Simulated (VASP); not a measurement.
# TbSe (Fm-3m) in VASP: a series of runs

Runs on TbSe. Level: LDA. Tasks: single point.

All numbers are computed with VASP 6.6.1; they aren't measurements. Logs are shortened: lines on timing, memory, paths and dates and some standing lists are left out, and cuts for length are marked.

## 1. The crystal as given

It takes space group Fm-3m (No. 225, cubic). The conventional cell has a = 5.741 Å, b = 5.741 Å, c = 5.741 Å, α = 90.00°, β = 90.00°, γ = 90.00°. Tb (site symmetry m-3m) has 6 Se at 2.87 Å as nearest neighbours. Se (site symmetry m-3m) is surrounded by 6 Tb at 2.87 Å.

## 2. Single point, LDA, collinear spin, ferromagnetic start

File INCAR:

```
PREC     = Accurate       # precision mode
ENCUT    = 400            # plane-wave cutoff, eV
EDIFF    = 1E-6           # SCF threshold, eV
ISMEAR   = 0              # smearing method
SIGMA    = 0.05           # smearing width, eV
LREAL    = F              # projectors in reciprocal space
LASPH    = T              # aspherical terms in the spheres
NELM     = 100            # most SCF steps
ALGO     = Normal         # electronic algorithm
ISIF     = 2              # what is computed and relaxed
LWAVE    = F              # write WAVECAR
LCHARG   = F              # write CHGCAR
ISPIN    = 2              # spin polarisation
MAGMOM   = 6 0            # initial moments
LORBIT   = 11             # projections on sites
LMAXMIX  = 6              # l up to which the mixer works
GGA      = CA             # functional
ADDGRID  = F
```

File KPOINTS:

```
Automatic mesh
0
Gamma
  4 4 4
```

File POSCAR:

```
TbSe
1.0
    0.0000000000      2.8705000000      2.8705000000
    2.8705000000      0.0000000000      2.8705000000
    2.8705000000      2.8705000000      0.0000000000
Tb Se
1 1
Direct
    0.0000000000      0.0000000000      0.0000000000
    0.5000000000      0.5000000000      0.5000000000
```

Potentials or basis: VASP PAW PBE potentials, release 64 (Tb, Se).

Command:

```sh
$ cat potpaw_PBE.64/Tb/POTCAR potpaw_PBE.64/Se/POTCAR > POTCAR
$ mpirun -np 1 vasp_std > vasp.out
```

OUTCAR:

```text
PREC = Accurate
   ENCUT = 400
   EDIFF = 1E-6
   ISMEAR = 0
   LREAL = F
   LASPH = T
   NELM = 100
   ISIF = 2
   ISPIN = 2
   LORBIT = 11
   GGA = CA

 Found      8 irreducible k-points:

 Following reciprocal coordinates:
            Coordinates               Weight
  0.000000  0.000000  0.000000      1.000000
  0.250000  0.000000  0.000000      8.000000
  0.500000  0.000000  0.000000      4.000000
  0.250000  0.250000  0.000000      6.000000
  0.500000  0.250000  0.000000     24.000000
 -0.250000  0.250000  0.000000     12.000000
   k-points           NKPTS =      8   k-points in BZ     NKDIM =      8   number of bands    NBANDS=     19
   number of dos      NEDOS =    301   number of ions     NIONS =      2
   total plane-waves  NPLWV =  21952
   dimension x,y,z NGX =    28 NGY =   28 NGZ =   28
   dimension x,y,z NGXF=    56 NGYF=   56 NGZF=   56
   ions per type =               1   1
   NGX,Y,Z   is equivalent  to a cutoff of  11.47, 11.47, 11.47 a.u.
   NGXF,Y,Z  is equivalent  to a cutoff of  22.93, 22.93, 22.93 a.u.
 SYSTEM =  unknown system
   PREC   = accura    normal or accurate (medium, high low for compatibility)
   ISTART =      0    job   : 0-new  1-cont  2-samecut
   ICHARG =      2    charge: 1-file 2-atom 10-const
   ISPIN  =      2    spin polarized calculation?
   LNONCOLLINEAR =      F non collinear calculations
   LSORBIT =      F    spin-orbit coupling
   LASPH  =      T    aspherical Exc in radial PAW
   ENCUT  =  400.0 eV  29.40 Ry    5.42 a.u.   6.62  6.62  6.62*2*pi/ulx,y,z
   NELM   =    100;   NELMIN=  2; NELMDL= -5     # of ELM steps
   EDIFF  = 0.1E-05   stopping-criterion for ELM
[... 8 lines left out ...]
   TEBEG  =    0.0;   TEEND  =   0.0 temperature during run
   PSTRESS=    0.0 pullay stress
   NELECT =      25.0000    total number of electrons
   NUPDOWN=      -1.0000    fix difference up-down
   EMIN   =  10.00;   EMAX   =-10.00  energy-range for DOS
   EFERMI =   0.00;   METHOD = LEGACY
   ISMEAR =     0;   SIGMA  =   0.05  broadening in eV -4-tet -1-fermi 0-gaus
   EFERMI_NEDOS =   21; number of points for ismear=-14 and -15
   IALGO  =     38    algorithm
   IMIX   =      4    mixing-type and parameters
     AMIX     =   0.40;   BMIX     =  1.00
     AMIX_MAG =   1.60;   BMIX_MAG =  1.00
  volume/ion in A,a.u.               =      23.65       159.61
  Fermi-wavevector in a.u.,A,eV,Ry     =   1.323591  2.501225 23.835969  1.751894
  Thomas-Fermi vector in A             =   2.453188
   LORBIT       =     11    0 simple, 1 ext, 2 COOP (PROOUT), +10 PAW based schemes
   GGA     = CA    functional components
   LHFCALC =     F    Hartree Fock is set to
   AEXX    =    0.0000 exact exchange contribution
   IVDW    =     0    specifies the selected vdW correction
   LEPSILON=     F    determine dielectric tensor
   LRPA    =     F    only Hartree local field effects (RPA)
 spin polarized calculation
 Gauss-broadening in eV      SIGMA  =   0.05
  energy-cutoff  :      400.00
  volume of cell :       47.30
 maximum number of plane-waves:       876
 NGX is ok and might be reduce to    28
   NGX = 13   NGY = 13   NGZ = 13

 number of electron      24.9999994 magnetization       5.3228238

 Free energy of the ion-electron system (eV)
  ---------------------------------------------------
  ext. energy  EPLUGINS =         0.00000000
  ---------------------------------------------------
  free energy    TOTEN  =       -17.80199063 eV

  energy without entropy =      -17.78069985  energy(sigma->0) =      -17.79134524

 E-fermi :   5.1769     XC(G=0): -10.8420

 val. band max:        5.1645154411   @ k =  -0.2500   0.2500   0.0000
 cond. band min:       5.1801155377   @ k =   0.2500   0.0000   0.0000
 fundamental gap:      0.0156000966
 Fermi energy:         5.1768769471

 spin component 1

 k-point     1 :       0.0000    0.0000    0.0000
  band No.  band energies     occupation
      1     -40.7652      1.00000
      2     -17.6082      1.00000
      3     -17.6082      1.00000
      4     -17.6082      1.00000
      5      -9.7057      1.00000
      6       0.9333      1.00000
[... 11 lines left out ...]
     18       5.3550      0.00000
     19       6.1722      0.00000

 k-point     2 :       0.2500    0.0000    0.0000
  band No.  band energies     occupation
      1     -40.7583      1.00000
      2     -17.7978      1.00000
      3     -17.6194      1.00000
      4     -17.6194      1.00000
      5      -9.1497      1.00000
      6      -0.0858      1.00000
[... 80 lines left out ...]
 k-point     6 :      -0.2500    0.2500    0.0000
  band No.  band energies     occupation
      1     -40.7514      1.00000
      2     -17.8648      1.00000
      3     -17.7235      1.00000
      4     -17.6310      1.00000
      5      -8.7848      1.00000
      6      -0.7431      1.00000
[... 11 lines left out ...]
     18       7.5691      0.00000
     19       8.0587      0.00000

 [... further k-points ...]

 spin component 2

 k-point     1 :       0.0000    0.0000    0.0000
  band No.  band energies     occupation
      1     -38.5544      1.00000
      2     -16.0245      1.00000
      3     -16.0245      1.00000
      4     -16.0245      1.00000
      5      -9.7152      1.00000
      6       2.2154      1.00000
[... 11 lines left out ...]
     18       5.7758      0.00000
     19       6.1722      0.00000

 k-point     2 :       0.2500    0.0000    0.0000
  band No.  band energies     occupation
      1     -38.5454      1.00000
      2     -16.2867      1.00000
      3     -16.0378      1.00000
      4     -16.0378      1.00000
      5      -9.0929      1.00000
      6       0.0688      1.00000
[... 80 lines left out ...]
 k-point     6 :      -0.2500    0.2500    0.0000
  band No.  band energies     occupation
      1     -38.5364      1.00000
      2     -16.3750      1.00000
      3     -16.1716      1.00000
      4     -16.0517      1.00000
      5      -8.7124      1.00000
      6      -0.6942      1.00000
[... 11 lines left out ...]
     18       7.9974      0.00000
     19       8.4777      0.00000

 [... further k-points ...]
[... 5 lines left out ...]
  --------------------------------------------------------------------------------------
  -------------------------------------------------------------------------------------
  Total       -0.8796090     -0.8796090     -0.8796090      0.0000000     -0.0000000      0.0000000
  in kB      -29.7918575    -29.7918575    -29.7918575      0.0000000     -0.0000000      0.0000000
  external PRESSURE =     -29.7918575 kB  Pullay stress =       0.0000000 kB

 VOLUME and BASIS-vectors are now :
 -----------------------------------------------------------------------------
  energy-cutoff  :      400.00
  volume of cell :       47.30
      direct lattice vectors                 reciprocal lattice vectors
     0.000000000  2.870500000  2.870500000    -0.174185682  0.174185682  0.174185682
     2.870500000  0.000000000  2.870500000     0.174185682 -0.174185682  0.174185682
     2.870500000  2.870500000  0.000000000     0.174185682  0.174185682 -0.174185682

 POSITION                                       TOTAL-FORCE (eV/Angst)
 -----------------------------------------------------------------------------------
      0.00000      0.00000      0.00000         0.000000     -0.000000      0.000000
      2.87050      2.87050      2.87050        -0.000000      0.000000     -0.000000
 -----------------------------------------------------------------------------------
    total drift:                               -0.000000      0.000000      0.000000

  FREE ENERGIE OF THE ION-ELECTRON SYSTEM (eV)
  ---------------------------------------------------
  free  energy   TOTEN  =       -17.8019906287 eV

  energy  without entropy=      -17.7806998492  energy(sigma->0) =      -17.79134524

 total charge

# of ion       s       p       d       f       tot
--------------------------------------------------
    1        2.019   5.619   0.470   8.269  16.377
    2        1.436   2.477   0.039   0.000   3.952
--------------------------------------------------
tot          3.455   8.095   0.510   8.269  20.329

 magnetization (x)

# of ion       s       p       d       f       tot
--------------------------------------------------
    1       -0.005  -0.046  -0.027   5.501   5.424
    2       -0.002  -0.015  -0.011   0.000  -0.028
--------------------------------------------------
tot         -0.007  -0.061  -0.038   5.501   5.395
```

Wall time 16 s (1 thread of Intel Xeon 6975P-C (Granite Rapids), shared host); peak memory 0.16 GiB.

The run converged, but some of its settings lie outside the range that counts as converged, so its numbers aren't taken as properties of the crystal.

Results:

| Item | Value |
| --- | --- |
| Free energy | -17.8020 eV |
| Pressure | -3.0 GPa |
| Band gap on the k mesh | none (metal or under the smearing width) |
| Net moment | 5.32 μB per cell |
| Site moments | Tb +5.42; Se -0.03 μB |
| Valence electrons inside the program's atomic spheres | Tb 16.38; Se 3.95 |

Caveat: the k mesh is coarse (spacing up to 0.47 Å⁻¹), so the values aren't converged; the cutoff is under 1.25 times the usual one of these potentials, so pressure, stress and relaxed cells hold a basis-set (Pulay) error; the magnetic or orbital state may not be the lowest; the PAW data sets were made with another functional, which shifts forces and pressure a little; spin-orbit coupling is left out, which moves the levels of the heavy elements; without U or exact exchange the f levels are misplaced, which can shift volumes.

## 3. Single point, LDA, collinear spin, ferromagnetic start

INCAR: that of step 2 with these lines changed.

```diff
@@ -1,3 +1,3 @@
 PREC     = Accurate       # precision mode
-ENCUT    = 400            # plane-wave cutoff, eV
+ENCUT    = 460            # plane-wave cutoff, eV
 EDIFF    = 1E-6           # SCF threshold, eV
```

KPOINTS is that of step 2.

POSCAR is that of step 2.

Potentials or basis: VASP PAW PBE potentials, release 64 (Tb, Se).

Command:

```sh
$ cat potpaw_PBE.64/Tb/POTCAR potpaw_PBE.64/Se/POTCAR > POTCAR
$ mpirun -np 1 vasp_std > vasp.out
```

Wall time 19 s (1 thread of Intel Xeon 6975P-C (Granite Rapids), shared host); peak memory 0.16 GiB.

These settings aren't checked as converged: the numbers below hold their error.

What came out:

| Item | Value |
| --- | --- |
| Free energy | -17.8136 eV |
| Pressure | -2.7 GPa |
| Band gap on the k mesh | none (metal or under the smearing width) |
| Net moment | 5.32 μB per cell |
| Site moments | Tb +5.42; Se -0.03 μB |
| Valence electrons inside the program's atomic spheres | Tb 16.38; Se 3.95 |

Caveat: the k mesh is coarse (spacing up to 0.47 Å⁻¹), so the values aren't converged; the magnetic or orbital state may not be the lowest; the PAW data sets were made with another functional, which shifts forces and pressure a little; spin-orbit coupling is left out, which moves the levels of the heavy elements; without U or exact exchange the f levels are misplaced, which can shift volumes.

## 4. Single point, LDA, collinear spin, ferromagnetic start

INCAR: that of step 3 with these lines changed.

```diff
@@ -1,3 +1,3 @@
 PREC     = Accurate       # precision mode
-ENCUT    = 460            # plane-wave cutoff, eV
+ENCUT    = 220            # plane-wave cutoff, eV
 EDIFF    = 1E-6           # SCF threshold, eV
```

File KPOINTS:

```
Automatic mesh
0
Gamma
  6 6 6
```

POSCAR is that of step 3.

Potentials or basis: VASP PAW PBE potentials, release 64 (Tb, Se).

Command:

```sh
$ cat potpaw_PBE.64/Tb/POTCAR potpaw_PBE.64/Se/POTCAR > POTCAR
$ mpirun -np 1 vasp_std > vasp.out
```

OUTCAR:

```text
PREC = Accurate
   ENCUT = 220
   EDIFF = 1E-6
   ISMEAR = 0
   LREAL = F
   LASPH = T
   NELM = 100
   ISIF = 2
   ISPIN = 2
   LORBIT = 11
   GGA = CA

 Found     16 irreducible k-points:

 Following reciprocal coordinates:
            Coordinates               Weight
  0.000000  0.000000  0.000000      1.000000
  0.166667  0.000000  0.000000      8.000000
  0.333333  0.000000  0.000000      8.000000
  0.500000  0.000000  0.000000      4.000000
  0.166667  0.166667  0.000000      6.000000
  0.333333  0.166667  0.000000     24.000000
   k-points           NKPTS =     16   k-points in BZ     NKDIM =     16   number of bands    NBANDS=     19
   number of dos      NEDOS =    301   number of ions     NIONS =      2
   total plane-waves  NPLWV =   8000
   dimension x,y,z NGX =    20 NGY =   20 NGZ =   20
   dimension x,y,z NGXF=    40 NGYF=   40 NGZF=   40
   ions per type =               1   1
   NGX,Y,Z   is equivalent  to a cutoff of   8.19,  8.19,  8.19 a.u.
   NGXF,Y,Z  is equivalent  to a cutoff of  16.38, 16.38, 16.38 a.u.
 SYSTEM =  unknown system
   PREC   = accura    normal or accurate (medium, high low for compatibility)
   ISTART =      0    job   : 0-new  1-cont  2-samecut
   ICHARG =      2    charge: 1-file 2-atom 10-const
   ISPIN  =      2    spin polarized calculation?
   LNONCOLLINEAR =      F non collinear calculations
   LSORBIT =      F    spin-orbit coupling
   LASPH  =      T    aspherical Exc in radial PAW
   ENCUT  =  220.0 eV  16.17 Ry    4.02 a.u.   4.91  4.91  4.91*2*pi/ulx,y,z
   NELM   =    100;   NELMIN=  2; NELMDL= -5     # of ELM steps
   EDIFF  = 0.1E-05   stopping-criterion for ELM
[... 8 lines left out ...]
   TEBEG  =    0.0;   TEEND  =   0.0 temperature during run
   PSTRESS=    0.0 pullay stress
   NELECT =      25.0000    total number of electrons
   NUPDOWN=      -1.0000    fix difference up-down
   EMIN   =  10.00;   EMAX   =-10.00  energy-range for DOS
   EFERMI =   0.00;   METHOD = LEGACY
   ISMEAR =     0;   SIGMA  =   0.05  broadening in eV -4-tet -1-fermi 0-gaus
   EFERMI_NEDOS =   21; number of points for ismear=-14 and -15
   IALGO  =     38    algorithm
   IMIX   =      4    mixing-type and parameters
     AMIX     =   0.40;   BMIX     =  1.00
     AMIX_MAG =   1.60;   BMIX_MAG =  1.00
  volume/ion in A,a.u.               =      23.65       159.61
  Fermi-wavevector in a.u.,A,eV,Ry     =   1.323591  2.501225 23.835969  1.751894
  Thomas-Fermi vector in A             =   2.453188
   LORBIT       =     11    0 simple, 1 ext, 2 COOP (PROOUT), +10 PAW based schemes
[... 21 lines left out ...]

  energy without entropy =      -17.41529541  energy(sigma->0) =      -17.42469367

 E-fermi :   5.0147     XC(G=0): -10.8546

 val. band max:        5.0132903084   @ k =   0.5000   0.3333   0.1667
 cond. band min:       5.0241053803   @ k =  -0.3333   0.3333   0.0000
 fundamental gap:      0.0108150719
 Fermi energy:         5.0147493556

 spin component 1

 k-point     1 :       0.0000    0.0000    0.0000
  band No.  band energies     occupation
      1     -41.0603      1.00000
      2     -17.7506      1.00000
      3     -17.7506      1.00000
      4     -17.7506      1.00000
      5      -9.7215      1.00000
      6       0.7202      1.00000
[... 109 lines left out ...]
      6      -0.4294      1.00000
[... 11 lines left out ...]
     18       7.3589      0.00000
     19       8.2270      0.00000

 [... further k-points ...]

 spin component 2

 k-point     1 :       0.0000    0.0000    0.0000
  band No.  band energies     occupation
      1     -38.7870      1.00000
      2     -16.1284      1.00000
      3     -16.1284      1.00000
      4     -16.1284      1.00000
      5      -9.7039      1.00000
      6       2.2114      1.00000
[... 109 lines left out ...]
      6      -0.2933      1.00000
[... 11 lines left out ...]
     18       7.8551      0.00000
     19       8.7558      0.00000

 [... further k-points ...]
[... 5 lines left out ...]
  --------------------------------------------------------------------------------------
  -------------------------------------------------------------------------------------
  Total       -5.2052291     -5.2052291     -5.2052291      0.0000000      0.0000000      0.0000000
  in kB     -176.2981614   -176.2981614   -176.2981614      0.0000000      0.0000000      0.0000000
  external PRESSURE =    -176.2981614 kB  Pullay stress =       0.0000000 kB

 VOLUME and BASIS-vectors are now :
 -----------------------------------------------------------------------------
  energy-cutoff  :      220.00
  volume of cell :       47.30
      direct lattice vectors                 reciprocal lattice vectors
     0.000000000  2.870500000  2.870500000    -0.174185682  0.174185682  0.174185682
     2.870500000  0.000000000  2.870500000     0.174185682 -0.174185682  0.174185682
     2.870500000  2.870500000  0.000000000     0.174185682  0.174185682 -0.174185682

 POSITION                                       TOTAL-FORCE (eV/Angst)
 -----------------------------------------------------------------------------------
      0.00000      0.00000      0.00000        -0.000000     -0.000000     -0.000000
      2.87050      2.87050      2.87050         0.000000      0.000000      0.000000
 -----------------------------------------------------------------------------------
    total drift:                                0.000000     -0.000000     -0.000000

  FREE ENERGIE OF THE ION-ELECTRON SYSTEM (eV)
  ---------------------------------------------------
  free  energy   TOTEN  =       -17.4340919320 eV

  energy  without entropy=      -17.4152954141  energy(sigma->0) =      -17.42469367

 total charge

# of ion       s       p       d       f       tot
--------------------------------------------------
    1        2.014   5.817   0.510   8.211  16.551
    2        1.435   2.483   0.042   0.000   3.960
--------------------------------------------------
tot          3.449   8.300   0.551   8.211  20.511

 magnetization (x)

# of ion       s       p       d       f       tot
--------------------------------------------------
    1       -0.004  -0.030   0.029   5.581   5.576
    2       -0.002  -0.013  -0.004   0.000  -0.019
--------------------------------------------------
tot         -0.005  -0.043   0.024   5.581   5.557
```

Wall time 7.9 s (1 thread of Intel Xeon 6975P-C (Granite Rapids), shared host); peak memory 0.13 GiB.

The run converged, but a check on its numbers failed (symmetry, net force, bounds or a known fault of this set-up), so they aren't taken as properties of the crystal.

Caveat: the cutoff lies under the usual one of these potentials, so the numbers hold a large basis-set error; the magnetic or orbital state may not be the lowest; the PAW data sets were made with another functional, which shifts forces and pressure a little; spin-orbit coupling is left out, which moves the levels of the heavy elements; without U or exact exchange the f levels are misplaced, which can shift volumes.

## 5. Single point, LDA, collinear spin, ferromagnetic start

INCAR: that of step 4 with these lines changed.

```diff
@@ -1,3 +1,3 @@
 PREC     = Accurate       # precision mode
-ENCUT    = 220            # plane-wave cutoff, eV
+ENCUT    = 340            # plane-wave cutoff, eV
 EDIFF    = 1E-6           # SCF threshold, eV
```

File KPOINTS:

```
Automatic mesh
0
Gamma
  5 5 5
```

POSCAR is that of step 4.

Command:

```sh
$ cat potpaw_PBE.64/Tb/POTCAR potpaw_PBE.64/Se/POTCAR > POTCAR
$ mpirun -np 1 vasp_std > vasp.out
```

It took 12 s on 1 thread of Intel Xeon 6975P-C (Granite Rapids), shared host; peak memory 0.15 GiB.

These settings aren't checked as converged: the numbers below hold their error.

What came out:

* Free energy: -17.7929 eV
* Band gap on the k mesh: none (metal or under the smearing width)
* Net moment: 5.58 μB per cell
* Site moments: Tb +5.54; Se -0.02 μB
* Valence electrons inside the program's atomic spheres: Tb 16.35; Se 3.95

Caveat: the k mesh is coarse (spacing up to 0.38 Å⁻¹), so the values aren't converged; the cutoff is under 1.25 times the usual one of these potentials, so pressure, stress and relaxed cells hold a basis-set (Pulay) error; the magnetic or orbital state may not be the lowest; the PAW data sets were made with another functional, which shifts forces and pressure a little; spin-orbit coupling is left out, which moves the levels of the heavy elements; without U or exact exchange the f levels are misplaced, which can shift volumes.

[end of part 1 of 2]
